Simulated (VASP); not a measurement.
# YSb (Fm-3m) in VASP: a series of runs, part 2 of 3

VASP 6.6.1.

**3. Single point, PBEsol+U**

This run uses another cell than the first one, of 29.89 Å³/atom, 1.045 times its volume.

Contents of INCAR:

```
ALGO = Normal
EDIFF = 1E-6
ENCUT = 520
GGA = PS
ISIF = 2
ISMEAR = -1
LASPH = True
LCHARG = True
LDAU = True
LDAUJ = 0 0
LDAUL = 2 -1
LDAUPRINT = 1
LDAUTYPE = 2
LDAUU = 2 0
LELF = True
LMAXMIX = 4
LREAL = False
LVHAR = True
LWAVE = False
NBANDS = 15
NELM = 150
PREC = Accurate
SIGMA = 0.05
```

Contents of KPOINTS:

```
k-points
0
Gamma
  10 10 10
```

Contents of POSCAR:

```
YSb
1.0
    0.0000000000      3.1034427877      3.1034427877
    3.1034427877      0.0000000000      3.1034427877
    3.1034427877      3.1034427877      0.0000000000
Y Sb
1 1
Direct
    0.5000000000      0.5000000000      0.5000000000
    0.0000000000      0.0000000000      0.0000000000
```

Potentials or basis: VASP PAW PBE potentials, release 64 (Y_sv, Sb).

Launch:

```
$ cat potpaw_PBE.64/Y_sv/POTCAR potpaw_PBE.64/Sb/POTCAR > POTCAR
$ mpirun -np 1 vasp_std > vasp.out
```

OUTCAR:

```text
EDIFF = 1E-6
   ENCUT = 520
   GGA = PS
   ISIF = 2
   ISMEAR = -1
   LASPH = True
   LREAL = False
   NELM = 150
   PREC = Accurate

 ion  position               nearest neighbor table
   1  0.500  0.500  0.500-   2 3.10   2 3.10   2 3.10   2 3.10   2 3.10   2 3.10
   2  0.000  0.000  0.000-   1 3.10   1 3.10   1 3.10   1 3.10   1 3.10   1 3.10

  LATTYP: Found a face centered cubic cell.
 ALAT       =     6.2068855754

  Lattice vectors:

 A1 = (   0.0000000000,   3.1034427877,   3.1034427877)
 A2 = (   3.1034427877,   0.0000000000,   3.1034427877)
 A3 = (   3.1034427877,   3.1034427877,   0.0000000000)

Analysis of symmetry for initial positions (statically):
=====================================================================
 Subroutine PRICEL returns:
 Original cell was already a primitive cell.

 Routine SETGRP: Setting up the symmetry group for a
 face centered cubic supercell.

 Subroutine GETGRP returns: Found 48 space group operations
 (whereof 48 operations were pure point group operations)
 out of a pool of 48 trial point group operations.

The static configuration has the point symmetry O_h .

Analysis of symmetry for dynamics (positions and initial velocities):
=====================================================================
 Subroutine PRICEL returns:
 Original cell was already a primitive cell.

 Routine SETGRP: Setting up the symmetry group for a
 face centered cubic supercell.

 Subroutine GETGRP returns: Found 48 space group operations
 (whereof 48 operations were pure point group operations)
 out of a pool of 48 trial point group operations.

The dynamic configuration has the point symmetry O_h .

 Subroutine INISYM returns: Found 48 space group operations
[... 167 lines left out ...]
  o =  0.1449  v =  0.0000  0.0000  0.0000  0.0000  0.0000  0.0000  0.0000 -1.0000 -0.0000 -0.0054      0.0000  0.0000  0.0000  0.0000  0.0000  0.0000  0.0000  0.0000  0.0000  0.0000
  o =  0.1449  v =  0.0000  0.0000 -1.0000 -0.0000 -0.0054  0.0000  0.0000  0.0000  0.0000  0.0000      0.0000  0.0000  0.0000  0.0000  0.0000  0.0000  0.0000  0.0000  0.0000  0.0000
  o =  0.1449  v =  0.0000  0.0000  0.0000  0.0000  0.0000  0.0000 -0.0000 -0.0054 -0.0000  1.0000      0.0000  0.0000  0.0000  0.0000  0.0000  0.0000  0.0000  0.0000  0.0000  0.0000
  o =  0.1449  v =  0.0000 -0.0000 -0.0054 -0.0000  1.0000  0.0000  0.0000  0.0000  0.0000  0.0000      0.0000  0.0000  0.0000  0.0000  0.0000  0.0000  0.0000  0.0000  0.0000  0.0000

 number of electron      15.9999999 magnetization

 Free energy of the ion-electron system (eV)
  ---------------------------------------------------
  ext. energy  EPLUGINS =         0.00000000
  ---------------------------------------------------
  free energy    TOTEN  =       -12.96355848 eV

  energy without entropy =      -12.96034011  energy(sigma->0) =      -12.96194929

 E-fermi :   5.2034     XC(G=0):  -9.7595

 val. band max:        5.1656060639   @ k =   0.1000   0.0000   0.0000
 cond. band min:       5.2098943893   @ k =   0.3000   0.3000   0.0000
 fundamental gap:      0.0442883254
 Fermi energy:         5.2033524243

 k-point     1 :       0.0000    0.0000    0.0000
  band No.  band energies     occupation
      1     -38.2059      2.00000
      2     -18.1581      2.00000
      3     -18.1581      2.00000
      4     -18.1581      2.00000
      5      -4.8101      2.00000
      6       5.7508      0.00004
      7       5.7508      0.00004
      8       5.7508      0.00004
      9       6.4079      0.00000
     10       6.4079      0.00000
     11       6.4079      0.00000
     12       6.9708      0.00000
     13       6.9708      0.00000
     14       8.7507      0.00000
[... 401 lines left out ...]
      2     -18.2208      2.00000
      3     -18.1836      2.00000
      4     -18.1812      2.00000
      5      -3.7235      2.00000
      6       2.0050      2.00000
      7       3.8070      2.00000
      8       4.1930      2.00000
      9       5.4891      0.00657
     10       7.8400      0.00000
     11       8.5948      0.00000
     12       9.0253      0.00000
     13       9.3401      0.00000
     14       9.9296      0.00000
     15      13.4991      0.00000

 [... further k-points ...]
[... 5 lines left out ...]
  --------------------------------------------------------------------------------------
  -------------------------------------------------------------------------------------
  Total       -0.0686834     -0.0686834     -0.0686834     -0.0000000      0.0000000      0.0000000
  in kB       -1.8407761     -1.8407761     -1.8407761     -0.0000000      0.0000000      0.0000000
  external PRESSURE =      -1.8407761 kB  Pullay stress =       0.0000000 kB

 VOLUME and BASIS-vectors are now :
 -----------------------------------------------------------------------------
  energy-cutoff  :      520.00
  volume of cell :       59.78
      direct lattice vectors                 reciprocal lattice vectors
     0.000000000  3.103442788  3.103442788    -0.161111396  0.161111396  0.161111396
     3.103442788  0.000000000  3.103442788     0.161111396 -0.161111396  0.161111396
     3.103442788  3.103442788  0.000000000     0.161111396  0.161111396 -0.161111396

 POSITION                                       TOTAL-FORCE (eV/Angst)
 -----------------------------------------------------------------------------------
      3.10344      3.10344      3.10344         0.000000      0.000000      0.000000
      0.00000      0.00000      0.00000         0.000000      0.000000     -0.000000
 -----------------------------------------------------------------------------------
    total drift:                                0.000000      0.000000      0.000000

  FREE ENERGIE OF THE ION-ELECTRON SYSTEM (eV)
  ---------------------------------------------------
  free  energy   TOTEN  =       -12.9635584821 eV

  energy  without entropy=      -12.9603401062  energy(sigma->0) =      -12.96194929
```

OSZICAR:

```text
N       E                     dE             d eps       ncg     rms          rms(c)
DAV:   1     0.536193610790E+02    0.53619E+02   -0.69107E+03  1410   0.920E+02
DAV:   2    -0.991869205342E+01   -0.63538E+02   -0.59404E+02  1933   0.204E+02
DAV:   3    -0.138795581299E+02   -0.39609E+01   -0.39138E+01  2326   0.364E+01
DAV:   4    -0.139978490833E+02   -0.11829E+00   -0.11826E+00  1746   0.575E+00
DAV:   5    -0.139999286305E+02   -0.20795E-02   -0.20794E-02  2046   0.649E-01    0.251E+01
DAV:   6    -0.130780810762E+02    0.92185E+00   -0.11058E+00  1628   0.588E+00    0.190E+01
DAV:   7    -0.129978251681E+02    0.80256E-01   -0.85006E-01  1910   0.530E+00    0.499E+00
DAV:   8    -0.129682500850E+02    0.29575E-01   -0.24589E-01  1522   0.300E+00    0.481E-01
DAV:   9    -0.129634859015E+02    0.47642E-02   -0.16141E-02  1592   0.872E-01    0.279E-01
DAV:  10    -0.129635384161E+02   -0.52515E-04   -0.10722E-03  1895   0.213E-01    0.325E-01
DAV:  11    -0.129635635121E+02   -0.25096E-04   -0.16008E-04  1586   0.113E-01    0.787E-02
DAV:  12    -0.129635596194E+02    0.38927E-05   -0.91871E-06  1854   0.253E-02    0.942E-03
DAV:  13    -0.129635585041E+02    0.11153E-05   -0.63628E-06  2096   0.122E-02    0.659E-03
DAV:  14    -0.129635584821E+02    0.22024E-07   -0.76323E-07  1240   0.590E-03
   1 F= -.12963558E+02 E0= -.12961949E+02  d E =-.321838E-02
```

Wall time 2.2 min (1 thread of AMD EPYC 7R13, shared host); peak memory 0.22 GiB.

Results:

```
Free energy            : -12.9636 eV
Pressure               : -0.2 GPa
Band gap on the k mesh : zero (band 8 reaches 5.75 eV, above the bottom of band 9 at 4.78 eV)
```

Levels at points of the mesh, in eV from the Fermi level:
```tsv
k point	band 4	band 5	band 6	band 7	band 8	band 9	band 10	band 11	band 12	band 13
(0.00, 0.00, 0.00)	-23.36	-10.01	0.55	0.55	0.55	1.20	1.20	1.20	1.77	1.77
(0.50, 0.00, 0.00)	-23.37	-8.55	-4.39	-1.81	-1.81	3.05	3.10	3.10	3.23	5.73
(0.50, 0.50, 0.00)	-23.39	-8.80	-3.12	-0.95	-0.95	-0.42	2.51	2.62	3.81	3.81
```

Eigenvalues of the final occupation matrices:
| site | spin | trace | eigenvalues |
| --- | --- | --- | --- |
| site 1 d | 1 | 0.43 | 0.05 0.05 0.05 0.14 0.14 |
| site 1 d | 2 | 0.43 | 0.05 0.05 0.05 0.14 0.14 |

Caveat: the PAW data sets were made with another functional, which shifts forces and pressure a little; spin-orbit coupling is left out, which moves the levels of the heavy elements; U without spin polarisation on a metal has little footing; the U is typed as a test and isn't derived for this compound.

**4. Relaxation of cell and atoms, PBEsol**

This run uses another cell than the first one, of 29.65 Å³/atom, 1.037 times its volume.

Contents of INCAR:

```
SYSTEM = YSb
PREC     = Accurate       ! precision mode
ENCUT    = 600            ! plane-wave cutoff, eV
EDIFF    = 1E-7           ! SCF threshold, eV
ISMEAR   = -1             ! smearing method
SIGMA    = 0.05           ! smearing width, eV
LREAL    = .FALSE.        ! projectors in reciprocal space
LASPH    = .TRUE.         ! aspherical terms in the spheres
NELM     = 60             ! most SCF steps
ALGO     = Normal         ! electronic algorithm
ISIF     = 3              ! what is computed and relaxed
LWAVE    = .FALSE.        ! write WAVECAR
LCHARG   = .FALSE.        ! write CHGCAR
GGA      = PS             ! functional
IBRION   = 2              ! ionic algorithm
NSW      = 100            ! ionic steps
EDIFFG   = -0.002         ! ionic threshold
```

Contents of KPOINTS:

```
Automatic mesh
0
G
  10 10 10
  0 0 0
```

Contents of POSCAR:

```
YSb
1.0
    0.0000000000      3.0950000000      3.0950000000
    3.0950000000      0.0000000000      3.0950000000
    3.0950000000      3.0950000000      0.0000000000
Y Sb
1 1
Direct
    0.5000000000      0.5000000000      0.5000000000
    0.0000000000      0.0000000000      0.0000000000
```

Launch:

```
$ cat potpaw_PBE.64/Y_sv/POTCAR potpaw_PBE.64/Sb/POTCAR > POTCAR
$ mpirun -np 1 vasp_std > vasp.out
```

It took 4.8 min on 1 thread of AMD EPYC 7R13, shared host; peak memory 0.23 GiB.

Results (log left out):

- Free energy: -13.7802 eV
- Relaxed volume: 28.63 Å³/atom
- Relaxed cell: a = 4.326 Å, b = 4.326 Å, c = 4.326 Å, α = 60.00°, β = 60.00°, γ = 60.00°
- Space group after relaxing (to 0.05 Å): Fm-3m (No. 225)
- Energy gained by relaxing: 6.9 meV/atom
- Ionic steps: 3
- Pressure after relaxing: 0.0 GPa
- Band gap on the k mesh: zero (band 8 reaches 6.08 eV, above the bottom of band 9 at 4.72 eV)

Step by step:
| step | energy change (eV) | largest force (eV/Å) | pressure (GPa) | volume (Å³) |
| --- | --- | --- | --- | --- |
| 1 | 0.0000 | 0.0000 | -2.11 | 59.29 |
| 2 | -0.0080 | 0.0000 | 1.51 | 56.00 |
| 3 | -0.0138 | 0.0000 | 0.00 | 57.26 |

Final structure:
```
Y Sb
1.0
     0.00000    3.05924    3.05924
     3.05924    0.00000    3.05924
     3.05924    3.05924    0.00000
Y Sb
1 1
Direct
  0.50000 0.50000 0.50000
  0.00000 0.00000 0.00000
```

Levels at points of the mesh, in eV from the Fermi level:
| k point | band 6 | band 7 | band 8 | band 9 | band 10 | band 11 |
| --- | --- | --- | --- | --- | --- | --- |
| (0.00, 0.00, 0.00) | 0.76 | 0.76 | 0.76 | 1.02 | 1.02 | 1.02 |
| (0.50, 0.00, 0.00) | -4.37 | -1.88 | -1.88 | 2.92 | 2.92 | 3.18 |
| (0.50, 0.50, 0.00) | -2.99 | -0.76 | -0.76 | -0.59 | 2.56 | 2.96 |

Caveat: the PAW data sets were made with another functional, which shifts forces and pressure a little; spin-orbit coupling is left out, which moves the levels of the heavy elements.

[end of part 2 of 3]
